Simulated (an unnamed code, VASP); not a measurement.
# YCo5: VASP beside the unnamed code

Aim: how closely do two programs agree when they are given the same cell, functional and k mesh?

Program: the unnamed code. Level of theory: plane waves, with VASP 6.6.1 beside it; single point at r2SCAN, single point at PBEsol and single point at PBEsol, DFT+U. Results are calculated unless marked as measured.

### 1. The starting structure

It takes space group P6/mmm (No. 191, hexagonal). The conventional cell has a = 4.942 Å, b = 4.942 Å, c = 3.976 Å, α = 90.00°, β = 90.00°, γ = 120.00°. Nearest to Y lie 18 Co at 2.85 to 3.17 Å. Nearest to Co lie 8 Co at 2.45 to 2.47 Å and 4 Y at 3.17 Å. Co has 9 Co at 2.45 to 2.85 Å and 3 Y at 2.85 Å nearest. Farther neighbours are not listed.

### 2. VASP: single point, r2SCAN

A single point gives forces, pressure and levels at one fixed geometry, so differences don't come from the geometry; what else differs is listed under the comparison.

Lines of VASP's logs that name or quote its potential files are left out.

The input, INCAR:

```
SYSTEM = YCo5
PREC = Accurate
ENCUT = 400
EDIFF = 1E-07
NELM = 200
ISMEAR = 1
SIGMA = 0.15
LREAL = .FALSE.
ALGO = Normal
METAGGA = R2SCAN
LASPH = .TRUE.
NBANDS = 44
ISPIN = 2
MAGMOM = 0 2.4 2.4 2.4 2.4 2.4
LMAXMIX = 4
LORBIT = 11
LWAVE = .FALSE.
LCHARG = .FALSE.
KPAR = 8
```

The input, POSCAR:

```
YCo5
1.0
    4.9420000000      0.0000000000      0.0000000000
   -2.4710000000      4.2798975455      0.0000000000
    0.0000000000      0.0000000000      3.9760000000
Y Co
1 5
Direct
    0.0000000000      0.0000000000      0.0000000000
    0.0000000000      0.5000000000      0.5000000000
    0.5000000000      0.5000000000      0.5000000000
    0.5000000000      0.0000000000      0.5000000000
    0.6666666667      0.3333333333      0.0000000000
    0.3333333333      0.6666666667      0.0000000000
```

The input, KPOINTS:

```
Automatic mesh
0
Gamma
8 8 8
0 0 0
```

PAW data sets: Y_sv and Co (PBE family, release 64).

On the command line:

```console
mpirun -np 8 vasp_std
```

Numbers of over 12 decimals in the logs are rounded to 6 here.

The program printed:

```text
[banner, memory and clock lines left out]
running    8 mpi-ranks, on    1 nodes
 distrk:  each k-point on    1 cores,    8 groups
 distr:  one band on    1 cores,    1 groups

 POSCAR found type information on POSCAR Y Co
 POSCAR found :  2 types and       6 ions
|                                                                             |
|           W    W    AA    RRRRR   N    N  II  N    N   GGGG   !!!           |
|           W    W   A  A   R    R  NN   N  II  NN   N  G    G  !!!           |
|           W    W  A    A  R    R  N N  N  II  N N  N  G       !!!           |
|           W WW W  AAAAAA  RRRRR   N  N N  II  N  N N  G  GGG   !            |
|           WW  WW  A    A  R   R   N   NN  II  N   NN  G    G                |
|           W    W  A    A  R    R  N    N  II  N    N   GGGG   !!!           |
|                                                                             |
|     For optimal performance we recommend to set                             |
|       NCORE = 2 up to number-of-cores-per-socket                            |
|     NCORE specifies how many cores store one orbital (NPAR=cpu/NCORE).      |
|     This setting can greatly improve the performance of VASP for DFT.       |
|     The default, NCORE=1 might be grossly inefficient on modern             |
|     multi-core architectures or massively parallel machines. Do your        |
|     Unfortunately you need to use the default for GW and RPA                |
|     calculations (for HF NCORE is supported but not extensively tested      |
|     yet).                                                                   |
|                                                                             |

|                                                                             |
|               ----> ADVICE to this user running VASP <----                  |
|                                                                             |
|     You enforced a specific xc type in the INCAR file but a different       |
|     [... a line on the potential file left out ...]
|     I HOPE YOU KNOW WHAT YOU ARE DOING!                                     |
|                                                                             |

 LDA part: xc-table for (None), standard interpolation
 POSCAR, INCAR and KPOINTS ok, starting setup
 FFT: planning ... GRIDC
 FFT: planning ... GRID_SOFT
 FFT: planning ... GRID
 WAVECAR not read
 entering main loop
       N       E                     dE             d eps       ncg     rms          rms(c)
DAV:   1     0.342532059790E+03    0.34253E+03   -0.21268E+04  8800   0.136E+03
DAV:   2    -0.710133165649E+02   -0.41355E+03   -0.38668E+03  8812   0.333E+02
DAV:   3    -0.103281638612E+03   -0.32268E+02   -0.29785E+02 10032   0.113E+02
DAV:   4    -0.104837519017E+03   -0.15559E+01   -0.15337E+01 13644   0.201E+01
DAV:   5    -0.104863051535E+03   -0.25533E-01   -0.25498E-01 10908   0.263E+00    0.596E+01
DAV:   6    -0.994786462451E+02    0.53844E+01   -0.11764E+02 10492   0.131E+02    0.390E+01
DAV:   7    -0.910972414881E+02    0.83814E+01   -0.50014E+01 10296   0.107E+02    0.353E+01
DAV:   8    -0.873553620578E+02    0.37419E+01   -0.19029E+01 10792   0.722E+01    0.196E+01
DAV:   9    -0.871070129838E+02    0.24835E+00   -0.35546E+00 12060   0.288E+01    0.155E+01
DAV:  10    -0.870240534897E+02    0.82959E-01   -0.10357E+00 10144   0.970E+00    0.104E+01
DAV:  11    -0.869117754716E+02    0.11228E+00   -0.26738E-01 11088   0.660E+00    0.411E+00
DAV:  12    -0.869182941910E+02   -0.65187E-02   -0.15011E-01 11404   0.354E+00    0.103E+00
DAV:  13    -0.869248494014E+02   -0.65552E-02   -0.27543E-02 10204   0.171E+00    0.934E-01
DAV:  14    -0.869239301675E+02    0.91923E-03   -0.64479E-03 12460   0.162E+00    0.496E-01
DAV:  15    -0.869255853381E+02   -0.16552E-02   -0.26790E-03 11788   0.667E-01    0.429E-01
DAV:  16    -0.869252538809E+02    0.33146E-03   -0.64414E-04 11424   0.597E-01    0.161E-01
DAV:  17    -0.869256260521E+02   -0.37217E-03   -0.56600E-04 11620   0.230E-01    0.144E-01
DAV:  18    -0.869256299574E+02   -0.39053E-05   -0.17886E-04 12156   0.239E-01    0.524E-02
DAV:  19    -0.869256441179E+02   -0.14160E-04   -0.47085E-05 11664   0.895E-02    0.193E-02
DAV:  20    -0.869256457073E+02   -0.15895E-05   -0.70627E-06 12044   0.309E-02    0.119E-02
DAV:  21    -0.869256475882E+02   -0.18809E-05   -0.30077E-06 11152   0.277E-02    0.551E-03
DAV:  22    -0.869256479737E+02   -0.38545E-06   -0.82593E-07 10696   0.828E-03    0.514E-03
DAV:  23    -0.869256480644E+02   -0.90707E-07   -0.16572E-07  7460   0.568E-03
   1 F= -.86925648E+02 E0= -.86923464E+02  d E =-.655197E-02  mag=     7.8536
```

Parts of OUTCAR (step 2):

```text
ion  position               nearest neighbor table
   1  0.000  0.000  0.000-   5 2.85   6 2.85   6 2.85   5 2.85   5 2.85   6 2.85   2 3.17   3 3.17
                             2 3.17   2 3.17   2 3.17   3 3.17   3 3.17   3 3.17   4 3.17   4 3.17
   2  0.000  0.500  0.500-   5 2.45   6 2.45   5 2.45   6 2.45   4 2.47   4 2.47   3 2.47   3 2.47
                             1 3.17   1 3.17   1 3.17   1 3.17
   3  0.500  0.500  0.500-   5 2.45   6 2.45   5 2.45   6 2.45   4 2.47   4 2.47   2 2.47   2 2.47
                             1 3.17   1 3.17   1 3.17   1 3.17
   4  0.500  0.000  0.500-   5 2.45   6 2.45   5 2.45   6 2.45   2 2.47   3 2.47   3 2.47   2 2.47
                             1 3.17   1 3.17   1 3.17   1 3.17
   5  0.667  0.333  0.000-   4 2.45   4 2.45   2 2.45   2 2.45   3 2.45   3 2.45   6 2.85   1 2.85
                             6 2.85   1 2.85   1 2.85   6 2.85
   6  0.333  0.667  0.000-   4 2.45   4 2.45   2 2.45   2 2.45   3 2.45   3 2.45   5 2.85   1 2.85
                             5 2.85   1 2.85   1 2.85   5 2.85

  LATTYP: Found a hexagonal cell.
 ALAT       =     4.9420000000
 C/A-ratio  =     0.8045325779

 Subroutine GETGRP returns: Found 24 space group operations
 (whereof 24 operations were pure point group operations)

The static configuration has the point symmetry D_6h.

 Found     50 irreducible k-points:

   k-points           NKPTS =     50   k-points in BZ     NKDIM =     50   number of bands    NBANDS=     44

   dimension x,y,z NGX =    32 NGY =   32 NGZ =   28
   dimension x,y,z NGXF=    64 NGYF=   64 NGZF=   56

   ENCUT  =  400.0 eV  29.40 Ry    5.42 a.u.   8.06  8.06  6.48*2*pi/ulx,y,z

   NELECT =      56.0000    total number of electrons

 k-points in reciprocal lattice and weights: Automatic mesh
   0.00000000  0.00000000  0.00000000       0.002
   0.12500000 -0.00000000  0.00000000       0.012
   0.25000000 -0.00000000  0.00000000       0.012
   0.37500000 -0.00000000  0.00000000       0.012
   0.50000000 -0.00000000  0.00000000       0.006
   0.12500000  0.12500000  0.00000000       0.012
   0.25000000  0.12500000  0.00000000       0.023
   0.37500000  0.12500000  0.00000000       0.023
   0.25000000  0.25000000  0.00000000       0.012
[...]
0.25000000  0.25000000  0.50000000       0.012
   0.37500000  0.25000000  0.50000000       0.012

 average (electrostatic) potential at core
       1 -36.3722       2 -85.7584       3 -85.7584       4 -85.7584       5 -85.7430
       6 -85.7430

 E-fermi :   7.9433

 spin component 1
 k-point     1 :       0.0000    0.0000    0.0000
  band No.  band energies     occupation
    ...
     26       5.8356      1.00000
     27       5.8358      1.00000
     28       6.5445      1.00000
     29       6.5445      1.00000
     30       6.5632      1.00000
     31       8.4987     -0.00000
     32       8.7651     -0.00000
     33       8.7651     -0.00000
     34       9.2417     -0.00000
     35       9.8204     -0.00000
    ...

 k-point     2 :       0.1250   -0.0000    0.0000
  band No.  band energies     occupation
    ...
     27       5.8178      1.00000
     28       6.3675      1.00000
     29       6.4237      1.00000
     30       6.5452      1.00000
     31       7.4152      1.00000
     32       8.6941     -0.00000
     33       9.1732     -0.00000
     34       9.3291     -0.00000
     35      10.0259     -0.00000
     36      10.3741     -0.00000
    ...

 k-point     3 :       0.2500   -0.0000    0.0000
  band No.  band energies     occupation
    ...
     27       5.7701      1.00000
     28       5.9662      1.00000
     29       6.0612      1.00000
     30       6.4583      1.00000
     31       6.5471      1.00000
     32       8.4341     -0.00002
     33       8.6349     -0.00000
     34       9.5191     -0.00000
     35      10.5301     -0.00000
     36      10.6829     -0.00000
    ...

 k-point     4 :       0.3750   -0.0000    0.0000
  band No.  band energies     occupation
    ...
     28       5.6491      1.00000
     29       5.7252      1.00000
     30       5.8615      1.00000
     31       6.5491      1.00000
     32       7.9402      0.51754
     33       8.6634     -0.00000
     34       9.7001     -0.00000
     35      10.5250     -0.00000
     36      10.8730     -0.00000
     37      11.9745      0.00000
    ...

 k-point     5 :       0.5000   -0.0000    0.0000
  band No.  band energies     occupation
    ...
     28       5.4907      1.00000
     29       5.7046      1.00000
     30       5.7303      1.00000
     31       6.5499      1.00000
     32       7.7755      1.03346
     33       8.6929     -0.00000
     34       9.7766     -0.00000
     35      10.4904     -0.00000
     36      10.9228     -0.00000
     37      11.9354      0.00000
    ...

 k-point     6 :       0.1250    0.1250    0.0000
  band No.  band energies     occupation
    ...
     27       5.7836      1.00000
     28       6.0828      1.00000
     29       6.1447      1.00000
     30       6.5466      1.00000
     31       6.8006      1.00000
     32       8.0443      0.05000
     33       9.2558     -0.00000
     34       9.4728     -0.00000
     35      10.2484     -0.00000
     36      10.7418     -0.00000
    ...

  Total       -1.4403569     -1.4403569     -2.7598515      0.0000000     -0.0000000     -0.0000000
  in kB      -27.4408914    -27.4408914    -52.5791799      0.0000000     -0.0000000     -0.0000000
  external PRESSURE =     -35.8203209 kB  Pullay stress =       0.0000000 kB

  energy-cutoff  :      400.00
  volume of cell :       84.10
      direct lattice vectors                 reciprocal lattice vectors
     4.942000000  0.000000000  0.000000000     0.202347228  0.116825226  0.000000000
    -2.471000000  4.279897545  0.000000000     0.000000000  0.233650453  0.000000000
     0.000000000  0.000000000  3.976000000     0.000000000  0.000000000  0.251509054

 POSITION                                       TOTAL-FORCE (eV/Angst)
 -----------------------------------------------------------------------------------
      0.00000      0.00000      0.00000        -0.000000      0.000000      0.000000
     -1.23550      2.13995      1.98800        -0.000000      0.000000      0.000000
      1.23550      2.13995      1.98800        -0.000000      0.000000      0.000000
      2.47100      0.00000      1.98800        -0.000000      0.000000      0.000000
      2.47100      1.42663      0.00000        -0.000000      0.000000      0.000000
     -0.00000      2.85327      0.00000         0.000000      0.000000     -0.000000
 -----------------------------------------------------------------------------------
    total drift:                               -0.000000      0.000000     -0.000000

  FREE ENERGIE OF THE ION-ELECTRON SYSTEM (eV)
  ---------------------------------------------------
  free  energy   TOTEN  =       -86.9256480644 eV

  energy  without entropy=      -86.9190960898  energy(sigma->0) =      -86.92346407

 total charge
# of ion       s       p       d       f       tot
--------------------------------------------------
    1        2.220   6.437   0.981   0.047   9.686
    2        0.531   0.518   7.173   0.000   8.222
    3        0.531   0.518   7.173   0.000   8.222
    4        0.531   0.518   7.173   0.000   8.222
    5        0.530   0.502   7.211   0.000   8.243
    6        0.530   0.502   7.211   0.000   8.243
--------------------------------------------------
tot          4.873   8.995  36.922   0.047  50.838

 magnetization (x)
# of ion       s       p       d       f       tot
--------------------------------------------------
    1       -0.022  -0.139  -0.323  -0.007  -0.491
    2       -0.000  -0.073   1.872   0.000   1.799
    3       -0.000  -0.073   1.872   0.000   1.799
    4       -0.000  -0.073   1.872   0.000   1.799
    5        0.010  -0.084   1.823   0.000   1.748
    6        0.010  -0.084   1.823   0.000   1.748
--------------------------------------------------
tot         -0.003  -0.527   8.939  -0.007   8.402

[... 6 further parts left out ...]
```

The magnetic state follows from one typed start and may not be the lowest. SCAN-type functionals tend to overstate the moments of itinerant magnets. The PAW data sets were made with PBE, which is usual practice but a small mismatch for other functionals.

(Continued in part 2 of 3.)

[Lines on the potential files, build, host, timing and source positions are cut from VASP's logs without a mark.]

[Logs are printed without paths, hosts, clocks, repeated set-up lines and the standing remarks that a program may print on its own settings, such as how far it seeks lower states.]

[Hosts, paths, dates, database ids (printed as entryN), source tags and the programs' standing remarks are cut or masked in the printed files.]
